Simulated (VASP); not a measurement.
# VGa15N16 (a cell with a defect) in VASP: relaxation of the atoms with PBE

Aim: the relaxation of the atoms of VGa15N16 (a cell with a defect) with PBE.

All numbers are computed with VASP 6.6.1; they aren't measurements. Logs are shortened: lines on timing, memory, paths and dates and some standing lists are left out, and cuts for length are marked.

**1. The cell of the first run**

The cell holds a defect, 32 atoms: a = 7.878 Å, b = 7.878 Å, c = 7.878 Å, α = 109.47°, β = 109.47°, γ = 109.47°.

**2. Relaxation of the atoms, PBE, collinear spin, ferromagnetic start**

INCAR

```
SYSTEM = VGa15N16
PREC = Accurate
ENCUT = 520
EDIFF = 1E-7
ISMEAR = 0
SIGMA = 0.01
LREAL = Auto
LASPH = .True.
NELM = 150
ALGO = Normal
ISIF = 2
LWAVE = .False.
LCHARG = .False.
ISPIN = 2
MAGMOM = 2 0 0 0 0 0 0 0 0 0 0 0 0 0 0 0 0 0 0 0 0 0 0 0 0 0 0 0 0 0 0 0
LORBIT = 11
LMAXMIX = 4
GGA = PE
IBRION = 2
NSW = 65
EDIFFG = -0.025
KPAR = 2
NCORE = 2
```

KPOINTS

```
Automatic mesh
0
Gamma
  2 2 2
  0.5 0.5 0.5
```

POSCAR

```
VGa15N16
1.0
    4.5484769843      4.5484769843     -4.5484769843
   -4.5484769843     -4.5484769843     -4.5484769843
   -4.5484769843      4.5484769843      4.5484769843
V Ga N
1 15 16
Direct
    0.2500000000      0.0000000000      0.7500000000
    0.5000000000      0.7500000000      0.7500000000
    0.7500000000      0.5000000000      0.7500000000
    0.7500000000      0.0000000000      0.2500000000
    0.0000000000      1.0000000000      0.0000000000
    0.2500000000      0.7500000000      0.0000000000
    0.5000000000      0.5000000000      0.0000000000
    0.7500000000      0.2500000000      0.0000000000
    0.0000000000      0.2500000000      0.7500000000
    0.5000000000      0.0000000000      0.5000000000
    0.7500000000      0.7500000000      0.5000000000
    0.0000000000      0.7500000000      0.2500000000
    0.2500000000      0.5000000000      0.2500000000
    0.5000000000      0.2500000000      0.2500000000
    0.0000000000      0.5000000000      0.5000000000
    0.2500000000      0.2500000000      0.5000000000
    0.2500000000      0.0000000000      0.0000000000
    0.5000000000      0.7500000000      0.0000000000
    0.7500000000      0.5000000000      0.0000000000
    0.7500000000      0.0000000000      0.5000000000
    0.0000000000      0.0000000000      0.2500000000
    0.2500000000      0.7500000000      0.2500000000
    0.5000000000      0.5000000000      0.2500000000
    0.7500000000      0.2500000000      0.2500000000
    0.0000000000      0.2500000000      0.0000000000
    0.5000000000      0.0000000000      0.7500000000
    0.7500000000      0.7500000000      0.7500000000
    0.0000000000      0.7500000000      0.5000000000
    0.2500000000      0.5000000000      0.5000000000
    0.5000000000      0.2500000000      0.5000000000
    0.0000000000      0.5000000000      0.7500000000
    0.2500000000      0.2500000000      0.7500000000
```

Potentials or basis: VASP PAW PBE potentials, release 64 (V_sv, Ga_d, N).

Started as:

```bash
> cat potpaw_PBE.64/V_sv/POTCAR potpaw_PBE.64/Ga_d/POTCAR potpaw_PBE.64/N/POTCAR > POTCAR
> mpirun -np 8 vasp_std > vasp.out
```

OUTCAR:

```text
SYSTEM = VGa15N16
   PREC = Accurate
   ENCUT = 520
   EDIFF = 1E-7
   ISMEAR = 0
   LREAL = Auto
   LASPH = .True.
   NELM = 150
   ISIF = 2
   ISPIN = 2
   LORBIT = 11
   GGA = PE
   IBRION = 2
   NSW = 65
   EDIFFG = -0.025

 ion  position               nearest neighbor table
   1  0.250  0.000  0.750-  17 1.97  26 1.97  28 1.97  32 1.97
   2  0.500  0.750  0.750-  18 1.97  26 1.97  27 1.97  29 1.97
   3  0.750  0.500  0.750-  19 1.97  27 1.97  30 1.97  31 1.97
   4  0.750  0.000  0.250-  18 1.97  20 1.97  21 1.97  24 1.97
   5  0.000  0.000  0.000-  17 1.97  21 1.97  25 1.97  27 1.97
   6  0.250  0.750  0.000-  17 1.97  18 1.97  22 1.97  31 1.97
[... 24 lines left out ...]
  31  0.000  0.500  0.750-   3 1.97   6 1.97   9 1.97  15 1.97
  32  0.250  0.250  0.750-   1 1.97   7 1.97   9 1.97  16 1.97

  LATTYP: Found a body centered cubic cell.
 ALAT       =     9.0969539686

  Lattice vectors:

 A1 = (   4.5484769843,   4.5484769843,  -4.5484769843)
 A2 = (  -4.5484769843,  -4.5484769843,  -4.5484769843)
 A3 = (  -4.5484769843,   4.5484769843,   4.5484769843)

Analysis of symmetry for initial positions (statically):
=====================================================================
 Subroutine PRICEL returns:
 Original cell was already a primitive cell.

 Routine SETGRP: Setting up the symmetry group for a
 body centered cubic supercell.

 Subroutine GETGRP returns: Found 24 space group operations
 (whereof  2 operations were pure point group operations)
 out of a pool of 48 trial point group operations.

The static configuration has the point symmetry C_1h.
 The point group associated with its full space group is T_d .

Analysis of symmetry for dynamics (positions and initial velocities):
=====================================================================
 Subroutine PRICEL returns:
 Original cell was already a primitive cell.

 Routine SETGRP: Setting up the symmetry group for a
 body centered cubic supercell.

 Subroutine GETGRP returns: Found 24 space group operations
 (whereof  2 operations were pure point group operations)
 out of a pool of 48 trial point group operations.

The dynamic configuration has the point symmetry C_1h.
 The point group associated with its full space group is T_d .

Analysis of structural, dynamic, and magnetic symmetry:
=====================================================================
 Subroutine PRICEL returns:
 Original cell was already a primitive cell.

 Routine SETGRP: Setting up the symmetry group for a
 body centered cubic supercell.

 Subroutine GETGRP returns: Found 24 space group operations
 (whereof  2 operations were pure point group operations)
 out of a pool of 48 trial point group operations.

The overall configuration has the point symmetry C_1h.
 The point group associated with its full space group is T_d .

 Subroutine INISYM returns: Found 24 space group operations
 (whereof  2 operations are pure point group operations),
 and found     1 'primitive' translations

----------------------------------------------------------------------------------------

                                     Primitive cell

  volume of cell :     376.4073

  direct lattice vectors                    reciprocal lattice vectors
     4.548476984  4.548476984 -4.548476984     0.000000000  0.109926906 -0.109926906
    -4.548476984 -4.548476984 -4.548476984    -0.109926906  0.000000000 -0.109926906
    -4.548476984  4.548476984  4.548476984    -0.109926906  0.109926906  0.000000000

  length of vectors
     7.878193234  7.878193234  7.878193234     0.155460121  0.155460121  0.155460121

  position of ions in fractional coordinates (direct lattice)
     0.250000000  0.000000000  0.750000000
     0.500000000  0.750000000  0.750000000
     0.750000000  0.500000000  0.750000000
     0.750000000  0.000000000  0.250000000
     0.000000000  0.000000000  0.000000000
     0.250000000  0.750000000  0.000000000
[... 24 lines left out ...]
     0.000000000  0.500000000  0.750000000
     0.250000000  0.250000000  0.750000000

  ion indices of the primitive-cell ions
   primitive index   ion index
                 1           1
                 2           2
[... 48 lines left out ...]

  Shift w.r.t. Gamma in fractional coordinates (k-lattice)
     0.500000000  0.500000000  0.500000000

 Subroutine IBZKPT returns following result:
 ===========================================

 Found      2 irreducible k-points:

 Following reciprocal coordinates:
            Coordinates               Weight
  0.250000  0.250000  0.250000      2.000000
 -0.250000  0.250000  0.250000      6.000000
   k-points           NKPTS =      2   k-points in BZ     NKDIM =      2   number of bands    NBANDS=    174
   number of dos      NEDOS =    301   number of ions     NIONS =     32
   total plane-waves  NPLWV = 216000
   dimension x,y,z NGX =    60 NGY =   60 NGZ =   60
   dimension x,y,z NGXF=   120 NGYF=  120 NGZF=  120
   ions per type =               1  15  16
   NGX,Y,Z   is equivalent  to a cutoff of  12.66, 12.66, 12.66 a.u.
   NGXF,Y,Z  is equivalent  to a cutoff of  25.32, 25.32, 25.32 a.u.
 SYSTEM =  VGa15N16
   PREC   = accura    normal or accurate (medium, high low for compatibility)
   ISTART =      0    job   : 0-new  1-cont  2-samecut
   ICHARG =      2    charge: 1-file 2-atom 10-const
   ISPIN  =      2    spin polarized calculation?
   LNONCOLLINEAR =      F non collinear calculations
   LSORBIT =      F    spin-orbit coupling
   LASPH  =      T    aspherical Exc in radial PAW
   ENCUT  =  520.0 eV  38.22 Ry    6.18 a.u.  14.65 14.65 14.65*2*pi/ulx,y,z
   NELM   =    150;   NELMIN=  2; NELMDL= -5     # of ELM steps
   EDIFF  = 0.1E-06   stopping-criterion for ELM
   LREAL  =      T    real-space projection
   EDIFFG = -.3E-01   stopping-criterion for IOM
   NSW    =     65    number of steps for IOM
   IBRION =      2    ionic relax: 0-MD 1-quasi-New 2-CG
   NFREE  =      1    steps in history (QN), initial steepest desc. (CG)
   ISIF   =      2    stress and relaxation
   ISYM   =      2    0-nonsym 1-usesym 2-fastsym
   POTIM  = 0.5000    time-step for ionic-motion
   TEBEG  =    0.0;   TEEND  =   0.0 temperature during run
   PSTRESS=    0.0 pullay stress
   NELECT =     288.0000    total number of electrons
   NUPDOWN=      -1.0000    fix difference up-down
   EMIN   =  10.00;   EMAX   =-10.00  energy-range for DOS
   EFERMI =   0.00;   METHOD = LEGACY
   ISMEAR =     0;   SIGMA  =   0.01  broadening in eV -4-tet -1-fermi 0-gaus
   EFERMI_NEDOS =   21; number of points for ismear=-14 and -15
   IALGO  =     38    algorithm
   IMIX   =      4    mixing-type and parameters
     AMIX     =   0.40;   BMIX     =  1.00
     AMIX_MAG =   1.60;   BMIX_MAG =  1.00
  volume/ion in A,a.u.               =      11.76        79.38
  Fermi-wavevector in a.u.,A,eV,Ry     =   1.497337  2.829557 30.504523  2.242019
  Thomas-Fermi vector in A             =   2.609238
   LORBIT       =     11    0 simple, 1 ext, 2 COOP (PROOUT), +10 PAW based schemes
   GGA     = PE    functional components
   LHFCALC =     F    Hartree Fock is set to
   AEXX    =    0.0000 exact exchange contribution
   IVDW    =     0    specifies the selected vdW correction
   LEPSILON=     F    determine dielectric tensor
   LRPA    =     F    only Hartree local field effects (RPA)
 conjugate gradient relaxation of ions
 spin polarized calculation
 Gauss-broadening in eV      SIGMA  =   0.01
  energy-cutoff  :      520.00
  volume of cell :      376.41
 maximum number of plane-waves:     10168
 NGX is ok and might be reduce to    60
   NGX = 29   NGY = 29   NGZ = 29

--------------------------------------- Ionic step        1  -------------------------------------------

 number of electron     288.0000311 magnetization       1.9999640

 Free energy of the ion-electron system (eV)
  ---------------------------------------------------
  ext. energy  EPLUGINS =         0.00000000
  ---------------------------------------------------
  free energy    TOTEN  =      -200.13856771 eV

  energy without entropy =     -200.13856771  energy(sigma->0) =     -200.13856771

------------------------ aborting loop because EDIFF is reached ----------------------------------------

  FORCE on cell =-STRESS in cart. coord.  units (eV):
  Direction    XX          YY          ZZ          XY          YZ          ZX
  --------------------------------------------------------------------------------------
  -------------------------------------------------------------------------------------
  Total        1.8608395      1.8608395      1.8608395      0.0000000      0.0000000      0.0000000
  in kB        7.9206623      7.9206623      7.9206623      0.0000000      0.0000000      0.0000000
  external PRESSURE =       7.9206623 kB  Pullay stress =       0.0000000 kB
[... 185 lines left out ...]
--------------------------------------- Ionic step        4  -------------------------------------------

 number of electron     288.0000294 magnetization       2.0000001

 Free energy of the ion-electron system (eV)
  ---------------------------------------------------
  ext. energy  EPLUGINS =         0.00000000
  ---------------------------------------------------
  free energy    TOTEN  =      -200.14249544 eV

  energy without entropy =     -200.14249544  energy(sigma->0) =     -200.14249544

 E-fermi :   7.2355     XC(G=0): -11.5214

 val. band max:        7.0405533388   @ k =  -0.2500   0.2500   0.2500
 cond. band min:       7.9311617630   @ k =  -0.2500   0.2500   0.2500
 fundamental gap:      0.8906084243
 Fermi energy:         7.2355056431

 spin component 1

 k-point     1 :       0.2500    0.2500    0.2500
  band No.  band energies     occupation
      1     -57.9379      1.00000
      2     -31.8521      1.00000
      3     -31.8519      1.00000
      4     -31.8519      1.00000
      5     -10.1445      1.00000
      6     -10.1445      1.00000
[... 307 lines left out ...]
    155      10.2504      0.00000
    156      10.2504      0.00000
 Fermi energy:         7.2355056431

 spin component 2

 k-point     1 :       0.2500    0.2500    0.2500
  band No.  band energies     occupation
      1     -56.2083      1.00000
      2     -30.1508      1.00000
      3     -30.1508      1.00000
      4     -30.1508      1.00000
      5     -10.1398      1.00000
      6     -10.1398      1.00000
[... 307 lines left out ...]
    155      10.2857      0.00000
    156      10.2858      0.00000
 [bands above 156 left out]

------------------------ aborting loop because EDIFF is reached ----------------------------------------

  FORCE on cell =-STRESS in cart. coord.  units (eV):
  Direction    XX          YY          ZZ          XY          YZ          ZX
  --------------------------------------------------------------------------------------
  -------------------------------------------------------------------------------------
  Total        1.8154574      1.8154574      1.8154574      0.0000000      0.0000000      0.0000000
  in kB        7.7274934      7.7274934      7.7274934      0.0000000      0.0000000      0.0000000
  external PRESSURE =       7.7274934 kB  Pullay stress =       0.0000000 kB
[... 47 lines left out ...]
  FREE ENERGIE OF THE ION-ELECTRON SYSTEM (eV)
  ---------------------------------------------------
  free  energy   TOTEN  =      -200.1424954402 eV

  energy  without entropy=     -200.1424954402  energy(sigma->0) =     -200.14249544

 reached required accuracy - stopping structural energy minimisation

 total charge

# of ion       s       p       d       tot
------------------------------------------
    1        2.287   6.220   3.147  11.654
    2        0.787   0.866  10.160  11.813
    3        0.786   0.868  10.163  11.817
    4        0.786   0.868  10.163  11.817
    5        0.787   0.866  10.160  11.813
    6        0.787   0.866  10.160  11.813
[... 24 lines left out ...]
   31        1.226   2.496   0.000   3.722
   32        1.234   2.495   0.000   3.729
--------------------------------------------------
tot         33.736  59.143 155.560 248.439

 magnetization (x)

# of ion       s       p       d       tot
------------------------------------------
    1        0.017   0.010   1.724   1.751
    2        0.005   0.004   0.000   0.010
    3        0.000   0.000   0.000   0.001
    4        0.000   0.000   0.000   0.001
    5        0.005   0.004   0.000   0.010
    6        0.005   0.004   0.000   0.010
[... 24 lines left out ...]
   31        0.001   0.002   0.000   0.003
   32       -0.003  -0.019   0.000  -0.021
--------------------------------------------------
tot          0.076   0.010   1.730   1.816
```

It took 4 min on 8 MPI ranks of Intel Xeon 6975P-C (Granite Rapids), shared host; peak memory 0.34 GiB.

Results:

```
Free energy                                           : -200.1425 eV
Energy gained by relaxing                             : 0.1 meV/atom
Ionic steps                                           : 4
Pressure after relaxing                               : 0.8 GPa
Largest force after relaxing                          : 0.007 eV/Å
Band gap on the k mesh                                : 0.89 eV
Net moment                                            : 2.00 μB per cell
Site moments                                          : V +1.75; Ga +0.01, +0.00 (each value once); N -0.02, +0.00 (each value once) μB
Valence electrons inside the program's atomic spheres : V 11.65; Ga 11.81, 11.82 (each value once); N 3.73, 3.72 (each value once)
```

Forces in eV/Å, atoms in the order of the input:
```
V    0.000  0.000  0.000
Ga   0.002  0.002 -0.002
Ga   0.000  0.000  0.000
Ga   0.000  0.000  0.000
Ga  -0.002  0.002  0.002
Ga  -0.002  0.002  0.002
Ga  -0.002 -0.002 -0.002
Ga   0.002  0.002 -0.002
Ga  -0.002 -0.002 -0.002
Ga   0.002  0.002 -0.002
Ga   0.002 -0.002  0.002
Ga   0.002 -0.002  0.002
Ga   0.000  0.000  0.000
Ga  -0.002  0.002  0.002
Ga   0.002 -0.002  0.002
Ga  -0.002 -0.002 -0.002
N    0.004 -0.004 -0.004
N   -0.001 -0.006 -0.001
N    0.001 -0.001  0.006
N    0.001  0.006 -0.001
N   -0.001  0.006  0.001
N   -0.006  0.001  0.001
N    0.006 -0.001  0.001
N    0.001 -0.006  0.001
N    0.006  0.001 -0.001
N   -0.004 -0.004  0.004
N    0.001  0.001 -0.006
N   -0.004  0.004 -0.004
N   -0.006 -0.001 -0.001
N   -0.001  0.001  0.006
N   -0.001 -0.001 -0.006
N    0.004  0.004  0.004
```

The path:
| step | energy change (eV) | largest force (eV/Å) | pressure (GPa) |
| --- | --- | --- | --- |
| 1 | 0.0000 | 0.0838 | 0.79 |
| 2 | -0.0034 | 0.0450 | 0.78 |
| 3 | -0.0037 | 0.0298 | 0.78 |
| 4 | -0.0039 | 0.0073 | 0.77 |

Final structure:
```cif
data_structure
_symmetry_space_group_name_H-M 'P 1'
_symmetry_Int_Tables_number 1
_cell_length_a 7.8782
_cell_length_b 7.8782
_cell_length_c 7.8782
_cell_angle_alpha 109.471
_cell_angle_beta 109.471
_cell_angle_gamma 109.471
_cell_volume 376.41
loop_
_atom_site_label
_atom_site_type_symbol
_atom_site_fract_x
_atom_site_fract_y
_atom_site_fract_z
_atom_site_occupancy
V1 V 0.25000 0.00000 0.75000 1
Ga1 Ga 0.50038 0.74957 0.75000 1
Ga2 Ga 0.75000 0.50000 0.75000 1
Ga3 Ga 0.75000 0.00000 0.25000 1
Ga4 Ga 0.99957 0.00000 0.00038 1
Ga5 Ga 0.25000 0.74957 0.00038 1
Ga6 Ga 0.50043 0.50080 0.00043 1
Ga7 Ga 0.75080 0.25043 0.00043 1
Ga8 Ga 0.99957 0.25038 0.75000 1
Ga9 Ga 0.50038 0.00000 0.49957 1
Ga10 Ga 0.74920 0.74962 0.49962 1
Ga11 Ga 0.99962 0.74962 0.24920 1
Ga12 Ga 0.25000 0.50000 0.25000 1
Ga13 Ga 0.50043 0.25043 0.25080 1
Ga14 Ga 0.99962 0.49920 0.49962 1
Ga15 Ga 0.25000 0.25038 0.49957 1
N1 N 0.25000 0.00000 0.00095 1
N2 N 0.50023 0.75031 0.00023 1
N3 N 0.74992 0.49992 0.99969 1
N4 N 0.75008 0.00000 0.49977 1
N5 N 0.99977 0.00000 0.25008 1
N6 N 0.25000 0.74977 0.25008 1
N7 N 0.49969 0.49992 0.24992 1
N8 N 0.74992 0.24969 0.24992 1
N9 N 0.00031 0.25023 0.00023 1
N10 N 0.50095 0.00000 0.75000 1
N11 N 0.75008 0.74977 0.75000 1
N12 N 0.99905 0.74905 0.49905 1
N13 N 0.25000 0.50008 0.49977 1
N14 N 0.50023 0.25023 0.50031 1
N15 N 0.99977 0.50008 0.75000 1
N16 N 0.25000 0.25095 0.75000 1
```

Levels at points of the mesh, in eV from the valence-band top:
Spin up:
```
           k point  band 141  band 142  band 143  band 144  band 145  band 146  band 147  band 148  band 149  band 150
(0.25, 0.25, 0.25)     -2.50     -2.50     -2.50     -0.07     -0.07      1.39      1.39      1.39      1.97      1.97
```
Spin down:
```
           k point  band 141  band 142  band 143  band 144  band 145  band 146
(0.25, 0.25, 0.25)     -2.50     -2.50     -2.50      1.80      1.80      1.80
```
